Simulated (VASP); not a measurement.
# Rh4S7 (a cell with a defect) in VASP: single point with PBEsol

Aim: the single point of Rh4S7 (a cell with a defect) with PBEsol.

Program: VASP 6.6.1. These are calculated values, not measurements. Logs are shortened: lines on timing, memory, paths and dates and some standing lists are left out, and cuts for length are marked.

### 1 The cell of the first run

The cell holds a defect, 11 atoms: a = 5.586 Å, b = 5.586 Å, c = 5.586 Å, α = 90.00°, β = 90.00°, γ = 90.00°.

### 2 Single point, PBEsol

Contents of INCAR:

```
SYSTEM = Rh4S7
PREC = Accurate ; ENCUT = 520
EDIFF = 1E-6 ; ISMEAR = -1
SIGMA = 0.1 ; LREAL = .FALSE.
LASPH = .TRUE. ; NELM = 100
ALGO = Normal ; ISIF = 2
LWAVE = .FALSE. ; LCHARG = .TRUE.
GGA = PS ; LELF = .TRUE.
LVHAR = .TRUE. ; NBANDS = 62
```

Contents of KPOINTS:

```
Automatic mesh
0
G
  3 3 3
  0 0 0
```

Contents of POSCAR:

```
Rh4S7
1.0
    5.5860844900      0.0000000000      0.0000000000
    0.0000000000      5.5860844900      0.0000000000
    0.0000000000      0.0000000000      5.5860844900
S Rh
7 4
Direct
    0.3842791859      0.3880548180      0.3918061039
    0.1080055271      0.6151331950      0.8884310663
    0.9993334347      0.0000861068      0.5004270890
    0.6113808350      0.8914439101      0.1155191980
    0.6144511430      0.6120480287      0.6088694158
    0.8909433806      0.3849657133      0.1124204264
    0.3873870873      0.1085012232      0.8853482272
   -0.0006199333      0.0000042964      0.0004828069
    0.4993159350      0.0000569272      0.5003859152
    0.4994833152      0.4999580663      0.0003310011
   -0.0005886055      0.5001159587      0.5004283421
```

Potentials or basis: VASP PAW PBE potentials, release 64 (S, Rh_pv).

The run is started by

```console
$ cat potpaw_PBE.64/S/POTCAR potpaw_PBE.64/Rh_pv/POTCAR > POTCAR
$ mpirun -np 1 vasp_std > vasp.out
```

OUTCAR:

```text
SYSTEM = Rh4S7
   PREC = Accurate
   ENCUT = 520
   EDIFF = 1E-6
   ISMEAR = -1
   LREAL = .FALSE.
   LASPH = .TRUE.
   NELM = 100
   ISIF = 2
   GGA = PS

 ion  position               nearest neighbor table
   1  0.384  0.388  0.392-   5 2.17  11 2.32   9 2.34  10 2.36
   2  0.108  0.615  0.888-   6 2.17   8 2.32  11 2.34  10 2.36
   3  0.999  0.000  0.500-   8 2.79  11 2.79   9 2.79   9 2.79  11 2.79   8 2.79
   4  0.611  0.891  0.116-   7 2.17   9 2.32   8 2.34  10 2.36
   5  0.614  0.612  0.609-   1 2.17  11 2.32   9 2.34  10 2.36
   6  0.891  0.385  0.112-   2 2.17   8 2.32  11 2.34  10 2.36
   7  0.387  0.109  0.885-   4 2.17   9 2.32   8 2.34  10 2.36
   8  0.999  0.000  0.000-   2 2.32   6 2.32   4 2.34   7 2.34   3 2.79   3 2.79
   9  0.499  0.000  0.500-   4 2.32   7 2.32   1 2.34   5 2.34   3 2.79   3 2.79
  10  0.499  0.500  0.000-   5 2.36   7 2.36   6 2.36   2 2.36   1 2.36   4 2.36
  11  0.999  0.500  0.500-   1 2.32   5 2.32   2 2.34   6 2.34   3 2.79   3 2.79

  LATTYP: Found a simple cubic cell.
 ALAT       =     5.5860844900

  Lattice vectors:

 A1 = (   5.5860844900,   0.0000000000,   0.0000000000)
 A2 = (   0.0000000000,   5.5860844900,   0.0000000000)
 A3 = (   0.0000000000,   0.0000000000,   5.5860844900)

Analysis of symmetry for initial positions (statically):
=====================================================================
 Subroutine PRICEL returns:
 Original cell was already a primitive cell.

 Routine SETGRP: Setting up the symmetry group for a
 simple cubic supercell.

 Subroutine GETGRP returns: Found  1 space group operations
 (whereof  1 operations were pure point group operations)
 out of a pool of 48 trial point group operations.

The static configuration has the point symmetry C_1 .

Analysis of symmetry for dynamics (positions and initial velocities):
=====================================================================
 Subroutine PRICEL returns:
 Original cell was already a primitive cell.

 Routine SETGRP: Setting up the symmetry group for a
 simple cubic supercell.

 Subroutine GETGRP returns: Found  1 space group operations
 (whereof  1 operations were pure point group operations)
 out of a pool of 48 trial point group operations.

The dynamic configuration has the point symmetry C_1 .

 Subroutine INISYM returns: Found  1 space group operations
 (whereof  1 operations are pure point group operations),
 and found     1 'primitive' translations

----------------------------------------------------------------------------------------

                                     Primitive cell

  volume of cell :     174.3101

  direct lattice vectors                    reciprocal lattice vectors
     5.586084490  0.000000000  0.000000000     0.179016268  0.000000000  0.000000000
     0.000000000  5.586084490  0.000000000     0.000000000  0.179016268  0.000000000
     0.000000000  0.000000000  5.586084490     0.000000000  0.000000000  0.179016268

  length of vectors
     5.586084490  5.586084490  5.586084490     0.179016268  0.179016268  0.179016268

  position of ions in fractional coordinates (direct lattice)
     0.384279186  0.388054818  0.391806104
     0.108005527  0.615133195  0.888431066
     0.999333435  0.000086107  0.500427089
     0.611380835  0.891443910  0.115519198
     0.614451143  0.612048029  0.608869416
     0.890943381  0.384965713  0.112420426
     0.387387087  0.108501223  0.885348227
     0.999380067  0.000004296  0.000482807
     0.499315935  0.000056927  0.500385915
     0.499483315  0.499958066  0.000331001
     0.999411395  0.500115959  0.500428342

  ion indices of the primitive-cell ions
   primitive index   ion index
                 1           1
                 2           2
                 3           3
                 4           4
                 5           5
                 6           6
                 7           7
                 8           8
                 9           9
                10          10
                11          11

----------------------------------------------------------------------------------------

 KPOINTS: Automatic mesh

Automatic generation of k-mesh.
 Grid dimensions read from file:
 generate k-points for:    3    3    3

 Generating k-lattice:

  Cartesian coordinates                     Fractional coordinates (reciprocal lattice)
     0.059672089  0.000000000  0.000000000     0.333333333  0.000000000  0.000000000
     0.000000000  0.059672089  0.000000000     0.000000000  0.333333333  0.000000000
     0.000000000  0.000000000  0.059672089     0.000000000  0.000000000  0.333333333

  Length of vectors
     0.059672089  0.059672089  0.059672089

  Shift w.r.t. Gamma in fractional coordinates (k-lattice)
     0.000000000  0.000000000  0.000000000

 Subroutine IBZKPT returns following result:
 ===========================================

 Found     14 irreducible k-points:

 Following reciprocal coordinates:
            Coordinates               Weight
  0.000000  0.000000  0.000000      1.000000
  0.333333  0.000000  0.000000      2.000000
  0.000000  0.333333  0.000000      2.000000
  0.000000  0.000000  0.333333      2.000000
  0.333333  0.333333  0.000000      2.000000
  0.000000  0.333333  0.333333      2.000000
  0.333333  0.000000  0.333333      2.000000
 -0.333333  0.333333  0.000000      2.000000
 -0.333333  0.000000  0.333333      2.000000
  0.000000 -0.333333  0.333333      2.000000
  0.333333  0.333333  0.333333      2.000000
 -0.333333  0.333333  0.333333      2.000000
 -0.333333 -0.333333  0.333333      2.000000
  0.333333 -0.333333  0.333333      2.000000
   k-points           NKPTS =     14   k-points in BZ     NKDIM =     14   number of bands    NBANDS=     62
   number of dos      NEDOS =    301   number of ions     NIONS =     11
   total plane-waves  NPLWV =  74088
   dimension x,y,z NGX =    42 NGY =   42 NGZ =   42
   dimension x,y,z NGXF=    84 NGYF=   84 NGZF=   84
   ions per type =               7   4
   NGX,Y,Z   is equivalent  to a cutoff of  12.50, 12.50, 12.50 a.u.
   NGXF,Y,Z  is equivalent  to a cutoff of  25.00, 25.00, 25.00 a.u.
 SYSTEM =  Rh4S7
   PREC   = accura    normal or accurate (medium, high low for compatibility)
   ISTART =      0    job   : 0-new  1-cont  2-samecut
   ICHARG =      2    charge: 1-file 2-atom 10-const
   ISPIN  =      1    spin polarized calculation?
   LNONCOLLINEAR =      F non collinear calculations
   LSORBIT =      F    spin-orbit coupling
   LASPH  =      T    aspherical Exc in radial PAW
   ENCUT  =  520.0 eV  38.22 Ry    6.18 a.u.  10.39 10.39 10.39*2*pi/ulx,y,z
   NELM   =    100;   NELMIN=  2; NELMDL= -5     # of ELM steps
   EDIFF  = 0.1E-05   stopping-criterion for ELM
   LREAL  =      F    real-space projection
   EDIFFG = 0.1E-04   stopping-criterion for IOM
   NSW    =      0    number of steps for IOM
   IBRION =     -1    ionic relax: 0-MD 1-quasi-New 2-CG
   NFREE  =      0    steps in history (QN), initial steepest desc. (CG)
   ISIF   =      2    stress and relaxation
   ISYM   =      2    0-nonsym 1-usesym 2-fastsym
   POTIM  = 0.5000    time-step for ionic-motion
   TEBEG  =    0.0;   TEEND  =   0.0 temperature during run
   PSTRESS=    0.0 pullay stress
   NELECT =     102.0000    total number of electrons
   NUPDOWN=      -1.0000    fix difference up-down
   EMIN   =  10.00;   EMAX   =-10.00  energy-range for DOS
   EFERMI =   0.00;   METHOD = LEGACY
   ISMEAR =    -1;   SIGMA  =   0.10  broadening in eV -4-tet -1-fermi 0-gaus
   EFERMI_NEDOS =   21; number of points for ismear=-14 and -15
   IALGO  =     38    algorithm
   IMIX   =      4    mixing-type and parameters
     AMIX     =   0.40;   BMIX     =  1.00
     AMIX_MAG =   1.60;   BMIX_MAG =  1.00
  volume/ion in A,a.u.               =      15.85       106.94
  Fermi-wavevector in a.u.,A,eV,Ry     =   1.369307  2.587614 25.510934  1.875001
  Thomas-Fermi vector in A             =   2.495194
   LORBIT       =      0    0 simple, 1 ext, 2 COOP (PROOUT), +10 PAW based schemes
   GGA     = PS    functional components
   LHFCALC =     F    Hartree Fock is set to
   AEXX    =    0.0000 exact exchange contribution
   IVDW    =     0    specifies the selected vdW correction
   LEPSILON=     F    determine dielectric tensor
   LRPA    =     F    only Hartree local field effects (RPA)
 non-spin polarized calculation
  energy-cutoff  :      520.00
  volume of cell :      174.31
 maximum number of plane-waves:      4701
 NGX is ok and might be reduce to    42
   NGX = 21   NGY = 21   NGZ = 21

 number of electron     101.9999962 magnetization

 Free energy of the ion-electron system (eV)
  ---------------------------------------------------
  ext. energy  EPLUGINS =         0.00000000
  ---------------------------------------------------
  free energy    TOTEN  =       -67.95339528 eV

  energy without entropy =      -67.72713871  energy(sigma->0) =      -67.84026699

 E-fermi :   8.9970     XC(G=0): -11.7658

 val. band max:        8.9362075609   @ k =   0.0000   0.3333   0.3333
 cond. band min:       9.0118601856   @ k =  -0.3333   0.3333   0.3333
 fundamental gap:      0.0756526246
 Fermi energy:         8.9969826672

 k-point     1 :       0.0000    0.0000    0.0000
  band No.  band energies     occupation
      1     -38.5349      2.00000
      2     -38.5349      2.00000
      3     -38.3489      2.00000
      4     -38.0154      2.00000
      5     -38.0153      2.00000
      6     -38.0101      2.00000
[... 54 lines left out ...]
     61      13.4391      0.00000
     62      14.3009      0.00000

 k-point     2 :       0.3333    0.0000    0.0000
  band No.  band energies     occupation
      1     -38.5349      2.00000
      2     -38.5349      2.00000
      3     -38.3489      2.00000
      4     -38.0153      2.00000
      5     -38.0142      2.00000
      6     -38.0113      2.00000
[... 779 lines left out ...]
      6     -38.0116      2.00000
[... 54 lines left out ...]
     61      12.7520      0.00000
     62      13.4583      0.00000

------------------------ aborting loop because EDIFF is reached ----------------------------------------

  FORCE on cell =-STRESS in cart. coord.  units (eV):
  Direction    XX          YY          ZZ          XY          YZ          ZX
  --------------------------------------------------------------------------------------
  -------------------------------------------------------------------------------------
  Total       -4.7372299     -4.7372622     -4.7367657      2.5471599     -2.5476400      2.5476148
  in kB      -43.5424180    -43.5427151    -43.5381516     23.4123109    -23.4167240     23.4164922
  external PRESSURE =     -43.5410949 kB  Pullay stress =       0.0000000 kB

 VOLUME and BASIS-vectors are now :
 -----------------------------------------------------------------------------
  energy-cutoff  :      520.00
  volume of cell :      174.31
      direct lattice vectors                 reciprocal lattice vectors
     5.586084490  0.000000000  0.000000000     0.179016268  0.000000000  0.000000000
     0.000000000  5.586084490  0.000000000     0.000000000  0.179016268  0.000000000
     0.000000000  0.000000000  5.586084490     0.000000000  0.000000000  0.179016268

 POSITION                                       TOTAL-FORCE (eV/Angst)
 -----------------------------------------------------------------------------------
      2.14662      2.16771      2.18866         0.024328      0.011046      0.019954
      0.60333      3.43619      4.96285        -0.020290     -0.023446      0.010603
      5.58236      0.00048      2.79543         0.000445     -0.000349      0.000641
      3.41522      4.97968      0.64530        -0.011188      0.019094     -0.024392
      3.43238      3.41895      3.40120        -0.019482     -0.013266     -0.015690
      4.97688      2.15045      0.62799         0.015267      0.020208     -0.013364
      2.16398      0.60610      4.94563         0.013144     -0.016105      0.019429
      5.58262      0.00002      0.00270         0.002374      0.001634     -0.000960
      2.78922      0.00032      2.79520         0.001291     -0.002097      0.001305
      2.79016      2.79281      0.00185        -0.005059      0.004715      0.004710
      5.58280      2.79369      2.79544        -0.000832     -0.001434     -0.002236
 -----------------------------------------------------------------------------------
    total drift:                               -0.000142      0.000054      0.000114

  FREE ENERGIE OF THE ION-ELECTRON SYSTEM (eV)
  ---------------------------------------------------
  free  energy   TOTEN  =       -67.9533952781 eV

  energy  without entropy=      -67.7271387052  energy(sigma->0) =      -67.84026699
```

Run time: 1.7 min. Hardware: 1 thread of AMD EPYC 9R45 (Zen 5), shared host; peak memory 0.27 GiB.

What came out:

```yaml
Free_energy: -67.9534 eV
Pressure: -4.4 GPa
Largest_force: 0.033 eV/Å
Band_gap_on_the_k_mesh: zero (bands 51 and 52 overlap by 1.41 eV)
```

Forces on the atoms (eV/Å):
```
S    0.024  0.011  0.020
S   -0.020 -0.023  0.011
S    0.000  0.000  0.001
S   -0.011  0.019 -0.024
S   -0.019 -0.013 -0.016
S    0.015  0.020 -0.013
S    0.013 -0.016  0.019
Rh   0.002  0.002 -0.001
Rh   0.001 -0.002  0.001
Rh  -0.005  0.005  0.005
Rh  -0.001 -0.001 -0.002
```

Levels at points of the mesh, in eV from the Fermi level:
| k point | band 49 | band 50 | band 51 | band 52 | band 53 | band 54 |
| --- | --- | --- | --- | --- | --- | --- |
| (0.00, 0.00, 0.00) | -1.94 | -1.38 | -1.38 | -1.25 | 0.08 | 0.45 |

Caveat: the k points lie up to 0.37 Å⁻¹ apart, too coarse for converged energies and pressures of a metal; the PAW data sets were made with another functional, which shifts forces and pressure a little.

The gap in the log of VASP goes by the Fermi energy; the results here count the filled bands.